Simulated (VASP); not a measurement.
# YSi2 (P6/mmm) in VASP: notebook

Runs on YSi2. Level: PBEsol. Tasks: single point.

All numbers are computed with VASP 6.6.1; they aren't measurements. Logs are shortened: lines on timing, memory, paths and dates and some standing lists are left out, and cuts for length are marked.

## (1) The cell of the first run

Symmetry: P6/mmm, No. 191, hexagonal system. The conventional cell has a = 3.757 Å, b = 3.757 Å, c = 3.833 Å, α = 90.00°, β = 90.00°, γ = 120.00°. Y (site symmetry 6/mmm) has 12 Si at 2.89 Å and 8 Y at 3.76 to 3.83 Å within 3.9 Å. Si (site symmetry -6m2) has 3 Si at 2.17 Å and 6 Y at 2.89 Å within 2.9 Å.

## (2) Single point, PBEsol (15.62 Å³/atom)

INCAR reads:

```
SYSTEM = YSi2
PREC     = Accurate       ! precision mode
ENCUT    = 520            ! plane-wave cutoff, eV
EDIFF    = 1E-6           ! SCF threshold, eV
ISMEAR   = 1              ! smearing method
SIGMA    = 0.35           ! smearing width, eV
LREAL    = .False.        ! projectors in reciprocal space
LASPH    = .True.         ! aspherical terms in the spheres
NELM     = 60             ! most SCF steps
ALGO     = Normal         ! electronic algorithm
ISIF     = 2              ! what is computed and relaxed
LWAVE    = .False.        ! write WAVECAR
LCHARG   = .False.        ! write CHGCAR
GGA      = PS             ! functional
NBANDS   = 16             ! bands
```

KPOINTS reads:

```
Automatic mesh
0
Gamma
  12 12 12
  0 0 0
```

POSCAR reads:

```
YSi2
1.0
    3.7568176496      0.0000000000      0.0000000000
   -1.8784088248      3.2534995219      0.0000000000
    0.0000000000      0.0000000000      3.8330810479
Y Si
1 2
Direct
    0.0000000000      0.0000000000      0.0000000000
    0.3333333333      0.6666666667      0.5000000000
    0.6666666667      0.3333333333      0.5000000000
```

Potentials or basis: VASP PAW PBE potentials, release 64 (Y_sv, Si).

Run with:

```sh
> cat potpaw_PBE.64/Y_sv/POTCAR potpaw_PBE.64/Si/POTCAR > POTCAR
> mpirun -np 1 vasp_std > vasp.out
```

OUTCAR:

```text
SYSTEM = YSi2
   PREC = Accurate
   ENCUT = 520
   EDIFF = 1E-6
   ISMEAR = 1
   LREAL = .False.
   LASPH = .True.
   NELM = 60
   ISIF = 2
   GGA = PS

 ion  position               nearest neighbor table
   1  0.000  0.000  0.000-   2 2.89   3 2.89   2 2.89   3 2.89   2 2.89   2 2.89   3 2.89   3 2.89
                             3 2.89   3 2.89   2 2.89   2 2.89
   2  0.333  0.667  0.500-   3 2.17   3 2.17   3 2.17   1 2.89   1 2.89   1 2.89   1 2.89   1 2.89
                             1 2.89
   3  0.667  0.333  0.500-   2 2.17   2 2.17   2 2.17   1 2.89   1 2.89   1 2.89   1 2.89   1 2.89
                             1 2.89

  LATTYP: Found a hexagonal cell.
 ALAT       =     3.7568176496
 C/A-ratio  =     1.0203000000

  Lattice vectors:

 A1 = (   3.7568176496,   0.0000000000,   0.0000000000)
 A2 = (  -1.8784088248,   3.2534995219,   0.0000000000)
 A3 = (   0.0000000000,   0.0000000000,   3.8330810479)

Analysis of symmetry for initial positions (statically):
=====================================================================
 Subroutine PRICEL returns:
 Original cell was already a primitive cell.

 Routine SETGRP: Setting up the symmetry group for a
 hexagonal supercell.

 Subroutine GETGRP returns: Found 24 space group operations
 (whereof 24 operations were pure point group operations)
 out of a pool of 24 trial point group operations.

The static configuration has the point symmetry D_6h.

Analysis of symmetry for dynamics (positions and initial velocities):
=====================================================================
 Subroutine PRICEL returns:
 Original cell was already a primitive cell.

 Routine SETGRP: Setting up the symmetry group for a
 hexagonal supercell.

 Subroutine GETGRP returns: Found 24 space group operations
 (whereof 24 operations were pure point group operations)
 out of a pool of 24 trial point group operations.

The dynamic configuration has the point symmetry D_6h.

 Subroutine INISYM returns: Found 24 space group operations
 (whereof 24 operations are pure point group operations),
 and found     1 'primitive' translations

----------------------------------------------------------------------------------------

                                     Primitive cell

  volume of cell :      46.8510

  direct lattice vectors                    reciprocal lattice vectors
     3.756817650  0.000000000  0.000000000     0.266182736  0.153680674  0.000000000
    -1.878408825  3.253499522  0.000000000     0.000000000  0.307361348  0.000000000
     0.000000000  0.000000000  3.833081048     0.000000000  0.000000000  0.260886735

  length of vectors
     3.756817650  3.756817650  3.833081048     0.307361348  0.307361348  0.260886735

  position of ions in fractional coordinates (direct lattice)
     0.000000000  0.000000000  0.000000000
     0.333333333  0.666666667  0.500000000
     0.666666667  0.333333333  0.500000000

  ion indices of the primitive-cell ions
   primitive index   ion index
                 1           1
                 2           2
                 3           3

----------------------------------------------------------------------------------------

 KPOINTS: Automatic mesh

Automatic generation of k-mesh.
 Grid dimensions read from file:
 generate k-points for:   12   12   12

 Generating k-lattice:

  Cartesian coordinates                     Fractional coordinates (reciprocal lattice)
     0.022181895  0.012806723  0.000000000     0.083333333 -0.000000000  0.000000000
     0.000000000  0.025613446  0.000000000     0.000000000  0.083333333  0.000000000
     0.000000000  0.000000000  0.021740561     0.000000000  0.000000000  0.083333333

  Length of vectors
     0.025613446  0.025613446  0.021740561

  Shift w.r.t. Gamma in fractional coordinates (k-lattice)
     0.000000000  0.000000000  0.000000000

 Subroutine IBZKPT returns following result:
 ===========================================

 Found    133 irreducible k-points:

 Following reciprocal coordinates:
            Coordinates               Weight
  0.000000  0.000000  0.000000      1.000000
  0.083333  0.000000  0.000000      6.000000
  0.166667  0.000000  0.000000      6.000000
  0.250000  0.000000  0.000000      6.000000
  0.333333  0.000000  0.000000      6.000000
  0.416667  0.000000  0.000000      6.000000
[... 16 lines left out ...]
  0.250000  0.000000  0.083333     12.000000
  0.333333  0.000000  0.083333     12.000000
 [... further k-points ...]
   k-points           NKPTS =    133   k-points in BZ     NKDIM =    133   number of bands    NBANDS=     16
   number of dos      NEDOS =    301   number of ions     NIONS =      3
   total plane-waves  NPLWV =  23520
   dimension x,y,z NGX =    28 NGY =   28 NGZ =   30
   dimension x,y,z NGXF=    56 NGYF=   56 NGZF=   60
   ions per type =               1   2
   NGX,Y,Z   is equivalent  to a cutoff of  12.39, 12.39, 13.01 a.u.
   NGXF,Y,Z  is equivalent  to a cutoff of  24.78, 24.78, 26.02 a.u.
 SYSTEM =  YSi2
   PREC   = accura    normal or accurate (medium, high low for compatibility)
   ISTART =      0    job   : 0-new  1-cont  2-samecut
   ICHARG =      2    charge: 1-file 2-atom 10-const
   ISPIN  =      1    spin polarized calculation?
   LNONCOLLINEAR =      F non collinear calculations
   LSORBIT =      F    spin-orbit coupling
   LASPH  =      T    aspherical Exc in radial PAW
   ENCUT  =  520.0 eV  38.22 Ry    6.18 a.u.   6.99  6.99  7.13*2*pi/ulx,y,z
   NELM   =     60;   NELMIN=  2; NELMDL= -5     # of ELM steps
   EDIFF  = 0.1E-05   stopping-criterion for ELM
   LREAL  =      F    real-space projection
   EDIFFG = 0.1E-04   stopping-criterion for IOM
   NSW    =      0    number of steps for IOM
   IBRION =     -1    ionic relax: 0-MD 1-quasi-New 2-CG
   NFREE  =      0    steps in history (QN), initial steepest desc. (CG)
   ISIF   =      2    stress and relaxation
   ISYM   =      2    0-nonsym 1-usesym 2-fastsym
   POTIM  = 0.5000    time-step for ionic-motion
   TEBEG  =    0.0;   TEEND  =   0.0 temperature during run
   PSTRESS=    0.0 pullay stress
   NELECT =      19.0000    total number of electrons
   NUPDOWN=      -1.0000    fix difference up-down
   EMIN   =  10.00;   EMAX   =-10.00  energy-range for DOS
   EFERMI =   0.00;   METHOD = LEGACY
   ISMEAR =     1;   SIGMA  =   0.35  broadening in eV -4-tet -1-fermi 0-gaus
   EFERMI_NEDOS =   21; number of points for ismear=-14 and -15
   IALGO  =     38    algorithm
   IMIX   =      4    mixing-type and parameters
     AMIX     =   0.40;   BMIX     =  1.00
     AMIX_MAG =   1.60;   BMIX_MAG =  1.00
  volume/ion in A,a.u.               =      15.62       105.39
  Fermi-wavevector in a.u.,A,eV,Ry     =   1.211769  2.289911 19.978570  1.468383
  Thomas-Fermi vector in A             =   2.347274
   LORBIT       =      0    0 simple, 1 ext, 2 COOP (PROOUT), +10 PAW based schemes
   GGA     = PS    functional components
   LHFCALC =     F    Hartree Fock is set to
   AEXX    =    0.0000 exact exchange contribution
   IVDW    =     0    specifies the selected vdW correction
   LEPSILON=     F    determine dielectric tensor
   LRPA    =     F    only Hartree local field effects (RPA)
 non-spin polarized calculation
 Methfessel and Paxton  Order N= 1 SIGMA  =   0.35
  energy-cutoff  :      520.00
  volume of cell :       46.85
 maximum number of plane-waves:      1282
 NGX is ok and might be reduce to    28
   NGX = 13   NGY = 13   NGZ = 15

 number of electron      19.0000000 magnetization

 Free energy of the ion-electron system (eV)
  ---------------------------------------------------
  ext. energy  EPLUGINS =         0.00000000
  ---------------------------------------------------
  free energy    TOTEN  =       -19.46643663 eV

  energy without entropy =      -19.45900647  energy(sigma->0) =      -19.46395991

 E-fermi :   8.9558     XC(G=0): -11.5125

 val. band max:        8.9549935110   @ k =   0.3333   0.1667   0.1667
 cond. band min:       8.9562176948   @ k =   0.4167   0.0833   0.4167
 fundamental gap:      0.0012241838
 Fermi energy:         8.9557544902

 k-point     1 :       0.0000    0.0000    0.0000
  band No.  band energies     occupation
      1     -33.0226      2.00000
      2     -13.2293      2.00000
      3     -13.0526      2.00000
      4     -13.0526      2.00000
      5      -4.4882      2.00000
      6       5.1539      2.00000
[... 8 lines left out ...]
     15      13.1123     -0.00000
     16      13.1123     -0.00000

 k-point     2 :       0.0833    0.0000    0.0000
  band No.  band energies     occupation
      1     -33.0204      2.00000
      2     -13.2245      2.00000
      3     -13.0845      2.00000
      4     -13.0590      2.00000
      5      -4.3753      2.00000
      6       4.6261      2.00000
[... 8 lines left out ...]
     15      13.1159     -0.00000
     16      13.3251     -0.00000

 k-point     3 :       0.1667    0.0000    0.0000
  band No.  band energies     occupation
      1     -33.0146      2.00000
      2     -13.2111      2.00000
      3     -13.1698      2.00000
      4     -13.0765      2.00000
      5      -4.0459      2.00000
      6       3.5410      2.00000
[... 8 lines left out ...]
     15      13.0068     -0.00000
     16      13.9244     -0.00000

 k-point     4 :       0.2500    0.0000    0.0000
  band No.  band energies     occupation
      1     -33.0067      2.00000
      2     -13.2823      2.00000
      3     -13.1927      2.00000
      4     -13.1002      2.00000
      5      -3.5237      2.00000
      6       2.3464      2.00000
[... 8 lines left out ...]
     15      13.4230     -0.00000
     16      14.7038     -0.00000
[... 324 lines left out ...]
 k-point    22 :       0.1667    0.0000    0.0833
  band No.  band energies     occupation
      1     -33.0137      2.00000
      2     -13.2378      2.00000
      3     -13.1650      2.00000
      4     -13.0744      2.00000
      5      -3.9761      2.00000
      6       3.5676      2.00000
[... 8 lines left out ...]
     15      12.7670     -0.00000
     16      13.5322     -0.00000

 k-point    23 :       0.2500    0.0000    0.0833
  band No.  band energies     occupation
      1     -33.0058      2.00000
      2     -13.2805      2.00000
      3     -13.2134      2.00000
      4     -13.0980      2.00000
      5      -3.4684      2.00000
      6       2.3621      2.00000
[... 8 lines left out ...]
     15      13.3989     -0.00000
     16      14.4681     -0.00000

 k-point    24 :       0.3333    0.0000    0.0833
  band No.  band energies     occupation
      1     -32.9979      2.00000
      2     -13.3861      2.00000
      3     -13.1948      2.00000
      4     -13.1213      2.00000
      5      -2.8032      2.00000
      6       1.1869      2.00000
[... 8 lines left out ...]
     15      14.9088     -0.00000
     16      15.4278     -0.00000

 [... further k-points ...]
[... 5 lines left out ...]
  --------------------------------------------------------------------------------------
  -------------------------------------------------------------------------------------
  Total        9.4259684      9.4259684      4.5063545      0.0000000     -0.0000000      0.0000000
  in kB      322.3425933    322.3425933    154.1051224      0.0000000     -0.0000000      0.0000000
  external PRESSURE =     266.2634363 kB  Pullay stress =       0.0000000 kB

 VOLUME and BASIS-vectors are now :
 -----------------------------------------------------------------------------
  energy-cutoff  :      520.00
  volume of cell :       46.85
      direct lattice vectors                 reciprocal lattice vectors
     3.756817650  0.000000000  0.000000000     0.266182736  0.153680674  0.000000000
    -1.878408825  3.253499522  0.000000000     0.000000000  0.307361348  0.000000000
     0.000000000  0.000000000  3.833081048     0.000000000  0.000000000  0.260886735

 POSITION                                       TOTAL-FORCE (eV/Angst)
 -----------------------------------------------------------------------------------
      0.00000      0.00000      0.00000         0.000000      0.000000      0.000000
     -0.00000      2.16900      1.91654         0.000000     -0.000000      0.000000
      1.87841      1.08450      1.91654        -0.000000      0.000000      0.000000
 -----------------------------------------------------------------------------------
    total drift:                               -0.000000      0.000000      0.000000

  FREE ENERGIE OF THE ION-ELECTRON SYSTEM (eV)
  ---------------------------------------------------
  free  energy   TOTEN  =       -19.4664366311 eV

  energy  without entropy=      -19.4590064680  energy(sigma->0) =      -19.46395991
```

Run time: 38 s. Hardware: 1 thread of Intel Xeon 6975P-C (Granite Rapids), shared host; peak memory 0.25 GiB.

Results:

| Item | Value |
| --- | --- |
| Free energy | -19.4664 eV |
| Pressure | 26.6 GPa |
| Band gap on the k mesh | zero (an odd number of electrons rules out a gap without spin polarisation) |

Levels at points of the mesh, in eV from the Fermi level:
```
           k point  band 6  band 7  band 8  band 9  band 10  band 11  band 12  band 13
(0.00, 0.00, 0.00)   -3.80   -3.80   -2.70   -2.26     0.16     1.17     1.17     2.78
(0.50, 0.00, 0.00)   -9.65   -4.29   -3.32   -3.15     0.80     1.33     3.11     3.15
(0.00, 0.00, 0.50)   -6.94   -2.78   -2.78   -1.44    -1.44     0.38     0.38     1.77
(0.50, 0.00, 0.50)   -8.28   -5.20   -4.02   -3.37    -0.10     3.67     4.48     4.54
```

Caveat: the cell stands under pressure; so wide a smearing shifts energies and pressures; the PAW data sets were made with another functional, which shifts forces and pressure a little.

(Continued in part 2 of 2.)
